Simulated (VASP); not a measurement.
# NbTe2 (P-3m1) in VASP: single point with PBEsol+U

Aim: the single point of NbTe2 with PBEsol+U.

All numbers are computed with VASP 6.6.1; they aren't measurements. Logs are shortened: lines on timing, memory, paths and dates and some standing lists are left out, and cuts for length are marked.

## (1) The cell of the first run

The structure is trigonal, space group P-3m1 (No. 164). Conventional cell: a = 3.720 Å, b = 3.720 Å, c = 7.148 Å, α = 90.00°, β = 90.00°, γ = 120.00°. Within 3.7 Å of Nb (site symmetry -3m) lie 6 Te at 2.81 Å. Te (site symmetry 3m) has 3 Nb at 2.81 Å within 3.7 Å.

## (2) Single point, PBEsol+U

File INCAR:

```
PREC = Accurate
ENCUT = 520
EDIFF = 1E-6
ISMEAR = -1
SIGMA = 0.05
LREAL = False
LASPH = True
NELM = 150
ALGO = Normal
ISIF = 2
LWAVE = False
LCHARG = False
LMAXMIX = 4
LDAU = True
LDAUTYPE = 2
LDAUL = 2 -1
LDAUU = 0.75 0
LDAUJ = 0 0
LDAUPRINT = 1
GGA = PS
NBANDS = 20
```

File KPOINTS:

```
regular mesh
0
Gamma
  12 12 6
```

File POSCAR:

```
NbTe2
1.0
    3.7204640793      0.0000000000      0.0000000000
   -1.8602320397      3.2220164065      0.0000000000
    0.0000000000      0.0000000000      7.1482664684
Nb Te
1 2
Direct
    0.0000000000      0.0000000000      0.0000000000
    0.6666666700      0.3333333300      0.7456322300
    0.3333333300      0.6666666700      0.2543677700
```

Potentials or basis: VASP PAW PBE potentials, release 64 (Nb_sv, Te).

On the command line:

```console
> cat potpaw_PBE.64/Nb_sv/POTCAR potpaw_PBE.64/Te/POTCAR > POTCAR
> mpirun -np 1 vasp_std > vasp.out
```

OUTCAR:

```text
PREC = Accurate
   ENCUT = 520
   EDIFF = 1E-6
   ISMEAR = -1
   LREAL = False
   LASPH = True
   NELM = 150
   ISIF = 2
   GGA = PS

 ion  position               nearest neighbor table
   1  0.000  0.000  0.000-   2 2.81   3 2.81   3 2.81   2 2.81   2 2.81   3 2.81
   2  0.667  0.333  0.746-   1 2.81   1 2.81   1 2.81
   3  0.333  0.667  0.254-   1 2.81   1 2.81   1 2.81

  LATTYP: Found a hexagonal cell.
 ALAT       =     3.7204640793
 C/A-ratio  =     1.9213373160

  Lattice vectors:

 A1 = (   3.7204640793,   0.0000000000,   0.0000000000)
 A2 = (  -1.8602320397,   3.2220164065,   0.0000000000)
 A3 = (   0.0000000000,   0.0000000000,   7.1482664684)

Analysis of symmetry for initial positions (statically):
=====================================================================
 Subroutine PRICEL returns:
 Original cell was already a primitive cell.

 Routine SETGRP: Setting up the symmetry group for a
 hexagonal supercell.

 Subroutine GETGRP returns: Found 12 space group operations
 (whereof 12 operations were pure point group operations)
 out of a pool of 24 trial point group operations.

The static configuration has the point symmetry D_3d.

Analysis of symmetry for dynamics (positions and initial velocities):
=====================================================================
 Subroutine PRICEL returns:
 Original cell was already a primitive cell.

 Routine SETGRP: Setting up the symmetry group for a
 hexagonal supercell.

 Subroutine GETGRP returns: Found 12 space group operations
 (whereof 12 operations were pure point group operations)
 out of a pool of 24 trial point group operations.

The dynamic configuration has the point symmetry D_3d.

 Subroutine INISYM returns: Found 12 space group operations
 (whereof 12 operations are pure point group operations),
 and found     1 'primitive' translations

----------------------------------------------------------------------------------------

                                     Primitive cell

  volume of cell :      85.6891

  direct lattice vectors                    reciprocal lattice vectors
     3.720464079  0.000000000  0.000000000     0.268783673  0.155182326  0.000000000
    -1.860232040  3.222016406  0.000000000     0.000000000  0.310364652  0.000000000
     0.000000000  0.000000000  7.148266468     0.000000000  0.000000000  0.139894057

  length of vectors
     3.720464079  3.720464079  7.148266468     0.310364652  0.310364652  0.139894057

  position of ions in fractional coordinates (direct lattice)
     0.000000000  0.000000000  0.000000000
     0.666666670  0.333333330  0.745632230
     0.333333330  0.666666670  0.254367770

  ion indices of the primitive-cell ions
   primitive index   ion index
                 1           1
                 2           2
                 3           3

----------------------------------------------------------------------------------------

 KPOINTS: regular mesh

Automatic generation of k-mesh.
 Grid dimensions read from file:
 generate k-points for:   12   12    6

 Generating k-lattice:

  Cartesian coordinates                     Fractional coordinates (reciprocal lattice)
     0.022398639  0.012931860  0.000000000     0.083333333  0.000000000  0.000000000
     0.000000000  0.025863721  0.000000000     0.000000000  0.083333333  0.000000000
     0.000000000  0.000000000  0.023315676     0.000000000  0.000000000  0.166666667

  Length of vectors
     0.025863721  0.025863721  0.023315676

  Shift w.r.t. Gamma in fractional coordinates (k-lattice)
     0.000000000  0.000000000  0.000000000

 Subroutine IBZKPT returns following result:
 ===========================================

 Found    100 irreducible k-points:

 Following reciprocal coordinates:
            Coordinates               Weight
  0.000000  0.000000  0.000000      1.000000
  0.083333  0.000000  0.000000      6.000000
  0.166667 -0.000000  0.000000      6.000000
  0.250000 -0.000000  0.000000      6.000000
  0.333333  0.000000  0.000000      6.000000
  0.416667 -0.000000  0.000000      6.000000
[... 16 lines left out ...]
  0.166667 -0.000000  0.166667      6.000000
  0.000000  0.166667  0.166667      6.000000
 [... further k-points ...]
   k-points           NKPTS =    100   k-points in BZ     NKDIM =    100   number of bands    NBANDS=     20
   number of dos      NEDOS =    301   number of ions     NIONS =      3
   total plane-waves  NPLWV =  42336
   dimension x,y,z NGX =    28 NGY =   28 NGZ =   54
   dimension x,y,z NGXF=    56 NGYF=   56 NGZF=  108
   ions per type =               1   2
   NGX,Y,Z   is equivalent  to a cutoff of  12.51, 12.51, 12.56 a.u.
   NGXF,Y,Z  is equivalent  to a cutoff of  25.02, 25.02, 25.12 a.u.
 SYSTEM =  unknown system
   PREC   = accura    normal or accurate (medium, high low for compatibility)
   ISTART =      0    job   : 0-new  1-cont  2-samecut
   ICHARG =      2    charge: 1-file 2-atom 10-const
   ISPIN  =      1    spin polarized calculation?
   LNONCOLLINEAR =      F non collinear calculations
   LSORBIT =      F    spin-orbit coupling
   LASPH  =      T    aspherical Exc in radial PAW
   ENCUT  =  520.0 eV  38.22 Ry    6.18 a.u.   6.92  6.92 13.29*2*pi/ulx,y,z
   NELM   =    150;   NELMIN=  2; NELMDL= -5     # of ELM steps
   EDIFF  = 0.1E-05   stopping-criterion for ELM
   LREAL  =      F    real-space projection
   EDIFFG = 0.1E-04   stopping-criterion for IOM
   NSW    =      0    number of steps for IOM
   IBRION =     -1    ionic relax: 0-MD 1-quasi-New 2-CG
   NFREE  =      0    steps in history (QN), initial steepest desc. (CG)
   ISIF   =      2    stress and relaxation
   ISYM   =      2    0-nonsym 1-usesym 2-fastsym
   POTIM  = 0.5000    time-step for ionic-motion
   TEBEG  =    0.0;   TEEND  =   0.0 temperature during run
   PSTRESS=    0.0 pullay stress
   NELECT =      25.0000    total number of electrons
   NUPDOWN=      -1.0000    fix difference up-down
   EMIN   =  10.00;   EMAX   =-10.00  energy-range for DOS
   EFERMI =   0.00;   METHOD = LEGACY
   ISMEAR =    -1;   SIGMA  =   0.05  broadening in eV -4-tet -1-fermi 0-gaus
   EFERMI_NEDOS =   21; number of points for ismear=-14 and -15
   IALGO  =     38    algorithm
   IMIX   =      4    mixing-type and parameters
     AMIX     =   0.40;   BMIX     =  1.00
     AMIX_MAG =   1.60;   BMIX_MAG =  1.00
  volume/ion in A,a.u.               =      28.56       192.75
  Fermi-wavevector in a.u.,A,eV,Ry     =   1.085791  2.051848 16.040486  1.178942
  Thomas-Fermi vector in A             =   2.221913
   LORBIT       =      0    0 simple, 1 ext, 2 COOP (PROOUT), +10 PAW based schemes
 LDA+U is selected, type is set to LDAUTYPE =  2
   angular momentum for each species LDAUL =     2   -1
   U (eV)           for each species LDAUU =   0.8  0.0
   J (eV)           for each species LDAUJ =   0.0  0.0
   GGA     = PS    functional components
   LHFCALC =     F    Hartree Fock is set to
   AEXX    =    0.0000 exact exchange contribution
   IVDW    =     0    specifies the selected vdW correction
   LEPSILON=     F    determine dielectric tensor
   LRPA    =     F    only Hartree local field effects (RPA)
 non-spin polarized calculation
  energy-cutoff  :      520.00
  volume of cell :       85.69
 maximum number of plane-waves:      2322
   NGX = 13   NGY = 13   NGZ = 27

atom =   1  type =  1  l = 2

 onsite density matrix

spin component  1

  0.2109 -0.0000  0.0000 -0.0141  0.0000
 -0.0000  0.2782  0.0000 -0.0000 -0.0141
  0.0000  0.0000  0.2085 -0.0000 -0.0000
 -0.0141 -0.0000 -0.0000  0.2782  0.0000
  0.0000 -0.0141 -0.0000  0.0000  0.2109

spin component  2

  0.2109 -0.0000  0.0000 -0.0141  0.0000
 -0.0000  0.2782  0.0000 -0.0000 -0.0141
  0.0000  0.0000  0.2085 -0.0000 -0.0000
 -0.0141 -0.0000 -0.0000  0.2782  0.0000
  0.0000 -0.0141 -0.0000  0.0000  0.2109

 occupancies and eigenvectors

  o =  0.2081  v =  0.4180  0.1785  0.0000  0.0841  0.8868  0.0000  0.0000  0.0000  0.0000  0.0000      0.0000  0.0000  0.0000  0.0000  0.0000  0.0000  0.0000  0.0000  0.0000  0.0000
  o =  0.2081  v =  0.0000  0.0000  0.0000  0.0000  0.0000  0.4180  0.1785  0.0000  0.0841  0.8868      0.0000  0.0000  0.0000  0.0000  0.0000  0.0000  0.0000  0.0000  0.0000  0.0000
  o =  0.2081  v = -0.8868  0.0841  0.0000 -0.1785  0.4180  0.0000  0.0000  0.0000  0.0000  0.0000      0.0000  0.0000  0.0000  0.0000  0.0000  0.0000  0.0000  0.0000  0.0000  0.0000
  o =  0.2081  v =  0.0000  0.0000  0.0000  0.0000  0.0000 -0.8868  0.0841  0.0000 -0.1785  0.4180      0.0000  0.0000  0.0000  0.0000  0.0000  0.0000  0.0000  0.0000  0.0000  0.0000
  o =  0.2085  v =  0.0000  0.0000  0.0000  0.0000  0.0000  0.0000 -0.0000  1.0000  0.0000 -0.0000      0.0000  0.0000  0.0000  0.0000  0.0000  0.0000  0.0000  0.0000  0.0000  0.0000
  o =  0.2085  v =  0.0000 -0.0000  1.0000  0.0000 -0.0000  0.0000  0.0000  0.0000  0.0000  0.0000      0.0000  0.0000  0.0000  0.0000  0.0000  0.0000  0.0000  0.0000  0.0000  0.0000
  o =  0.2810  v =  0.0000  0.0000  0.0000  0.0000  0.0000  0.0841 -0.8868 -0.0000 -0.4178  0.1785      0.0000  0.0000  0.0000  0.0000  0.0000  0.0000  0.0000  0.0000  0.0000  0.0000
  o =  0.2810  v =  0.0841 -0.8868 -0.0000 -0.4178  0.1785  0.0000  0.0000  0.0000  0.0000  0.0000      0.0000  0.0000  0.0000  0.0000  0.0000  0.0000  0.0000  0.0000  0.0000  0.0000
  o =  0.2810  v =  0.0000  0.0000  0.0000  0.0000  0.0000 -0.1785 -0.4178 -0.0000  0.8868  0.0841      0.0000  0.0000  0.0000  0.0000  0.0000  0.0000  0.0000  0.0000  0.0000  0.0000
  o =  0.2810  v = -0.1785 -0.4178 -0.0000  0.8868  0.0841  0.0000  0.0000  0.0000  0.0000  0.0000      0.0000  0.0000  0.0000  0.0000  0.0000  0.0000  0.0000  0.0000  0.0000  0.0000

 number of electron      24.9999999 magnetization

 Free energy of the ion-electron system (eV)
  ---------------------------------------------------
  ext. energy  EPLUGINS =         0.00000000
  ---------------------------------------------------
  free energy    TOTEN  =       -18.56655972 eV

  energy without entropy =      -18.54688176  energy(sigma->0) =      -18.55672074

 E-fermi :   6.9619     XC(G=0):  -9.9306

 val. band max:        6.9387291670   @ k =   0.0833   0.0000   0.1667
 cond. band min:       6.9669924310   @ k =   0.2500   0.0833   0.3333
 fundamental gap:      0.0282632640
 Fermi energy:         6.9619071504

 k-point     1 :       0.0000    0.0000    0.0000
  band No.  band energies     occupation
      1     -48.5554      2.00000
      2     -24.6191      2.00000
      3     -24.6191      2.00000
      4     -24.5812      2.00000
      5      -5.5685      2.00000
      6      -4.4283      2.00000
[... 12 lines left out ...]
     19      12.1263      0.00000
     20      14.8947      0.00000

 k-point     2 :       0.0833    0.0000    0.0000
  band No.  band energies     occupation
      1     -48.5549      2.00000
      2     -24.6270      2.00000
      3     -24.6209      2.00000
      4     -24.5794      2.00000
      5      -5.4846      2.00000
      6      -4.3891      2.00000
[... 12 lines left out ...]
     19      12.7071      0.00000
     20      14.5940      0.00000

 k-point     3 :       0.1667   -0.0000    0.0000
  band No.  band energies     occupation
      1     -48.5534      2.00000
      2     -24.6487      2.00000
      3     -24.6259      2.00000
      4     -24.5744      2.00000
      5      -5.2417      2.00000
      6      -4.2776      2.00000
[... 12 lines left out ...]
     19      13.3494      0.00000
     20      14.6294      0.00000

 k-point     4 :       0.2500   -0.0000    0.0000
  band No.  band energies     occupation
      1     -48.5514      2.00000
      2     -24.6780      2.00000
      3     -24.6327      2.00000
      4     -24.5676      2.00000
      5      -4.8696      2.00000
      6      -4.1136      2.00000
[... 429 lines left out ...]
 k-point    23 :       0.1667   -0.0000    0.1667
  band No.  band energies     occupation
      1     -48.5534      2.00000
      2     -24.6487      2.00000
      3     -24.6259      2.00000
      4     -24.5744      2.00000
      5      -5.1951      2.00000
      6      -4.3503      2.00000
[... 12 lines left out ...]
     19      13.6332      0.00000
     20      14.7083      0.00000

 k-point    24 :       0.0000    0.1667    0.1667
  band No.  band energies     occupation
      1     -48.5534      2.00000
      2     -24.6487      2.00000
      3     -24.6259      2.00000
      4     -24.5744      2.00000
      5      -5.2018      2.00000
      6      -4.3392      2.00000
[... 12 lines left out ...]
     19      13.2599      0.00000
     20      14.3431      0.00000

 [... further k-points ...]

------------------------ aborting loop because EDIFF is reached ----------------------------------------

  FORCE on cell =-STRESS in cart. coord.  units (eV):
  Direction    XX          YY          ZZ          XY          YZ          ZX
  --------------------------------------------------------------------------------------
  -------------------------------------------------------------------------------------
  Total       -1.8894853     -1.8894853     -1.1447467      0.0000000      0.0000000      0.0000000
  in kB      -35.3287690    -35.3287690    -21.4039730      0.0000000      0.0000000      0.0000000
  external PRESSURE =     -30.6871703 kB  Pullay stress =       0.0000000 kB

 VOLUME and BASIS-vectors are now :
 -----------------------------------------------------------------------------
  energy-cutoff  :      520.00
  volume of cell :       85.69
      direct lattice vectors                 reciprocal lattice vectors
     3.720464079  0.000000000  0.000000000     0.268783673  0.155182326  0.000000000
    -1.860232040  3.222016406  0.000000000     0.000000000  0.310364652  0.000000000
     0.000000000  0.000000000  7.148266468     0.000000000  0.000000000  0.139894057

 POSITION                                       TOTAL-FORCE (eV/Angst)
 -----------------------------------------------------------------------------------
      0.00000      0.00000      0.00000         0.000000      0.000000      0.000000
      1.86023      1.07401      5.32998         0.000000      0.000000      0.103314
     -0.00000      2.14801      1.81829        -0.000000      0.000000     -0.103314
 -----------------------------------------------------------------------------------
    total drift:                                0.000000      0.000000     -0.000000

  FREE ENERGIE OF THE ION-ELECTRON SYSTEM (eV)
  ---------------------------------------------------
  free  energy   TOTEN  =       -18.5665597207 eV

  energy  without entropy=      -18.5468817563  energy(sigma->0) =      -18.55672074
```

Wall time 63 s (1 thread of Intel Xeon 6975P-C (Granite Rapids), shared host); peak memory 0.31 GiB.

What came out:

* Free energy: -18.5666 eV
* Pressure: -3.1 GPa
* Largest force: 0.103 eV/Å

Forces on the atoms (eV/Å):
```
Nb   0.000  0.000  0.000
Te   0.000  0.000  0.103
Te   0.000  0.000 -0.103
```

Levels at points of the mesh, in eV from the Fermi level:
| k point | band 10 | band 11 | band 12 | band 13 | band 14 | band 15 | band 16 | band 17 |
| --- | --- | --- | --- | --- | --- | --- | --- | --- |
| (0.00, 0.00, 0.00) | -0.67 | -0.43 | 0.02 | 0.02 | 0.95 | 0.95 | 3.51 | 3.51 |
| (0.50, 0.00, 0.00) | -2.56 | -2.42 | -0.90 | -0.75 | 1.40 | 1.84 | 2.81 | 3.74 |
| (0.00, 0.00, 0.50) | -2.16 | 0.01 | 0.01 | 0.46 | 0.81 | 0.81 | 3.78 | 3.78 |
| (0.50, 0.00, 0.50) | -2.52 | -1.51 | -1.11 | -0.63 | 1.40 | 1.90 | 3.20 | 3.58 |

Eigenvalues of the final occupation matrices:
| site | spin | trace | eigenvalues |
| --- | --- | --- | --- |
| site 1 d | 1 | 1.19 | 0.21 0.21 0.21 0.28 0.28 |
| site 1 d | 2 | 1.19 | 0.21 0.21 0.21 0.28 0.28 |

Caveat: the PAW data sets were made with another functional, which shifts forces and pressure a little; spin-orbit coupling is left out, which moves the levels of the heavy elements; this functional lacks dispersion, which binds the layers, so the pressure and a relaxed spacing across them are unreliable; U without spin polarisation on a metal has little footing; the U is typed as a test and isn't derived for this compound.
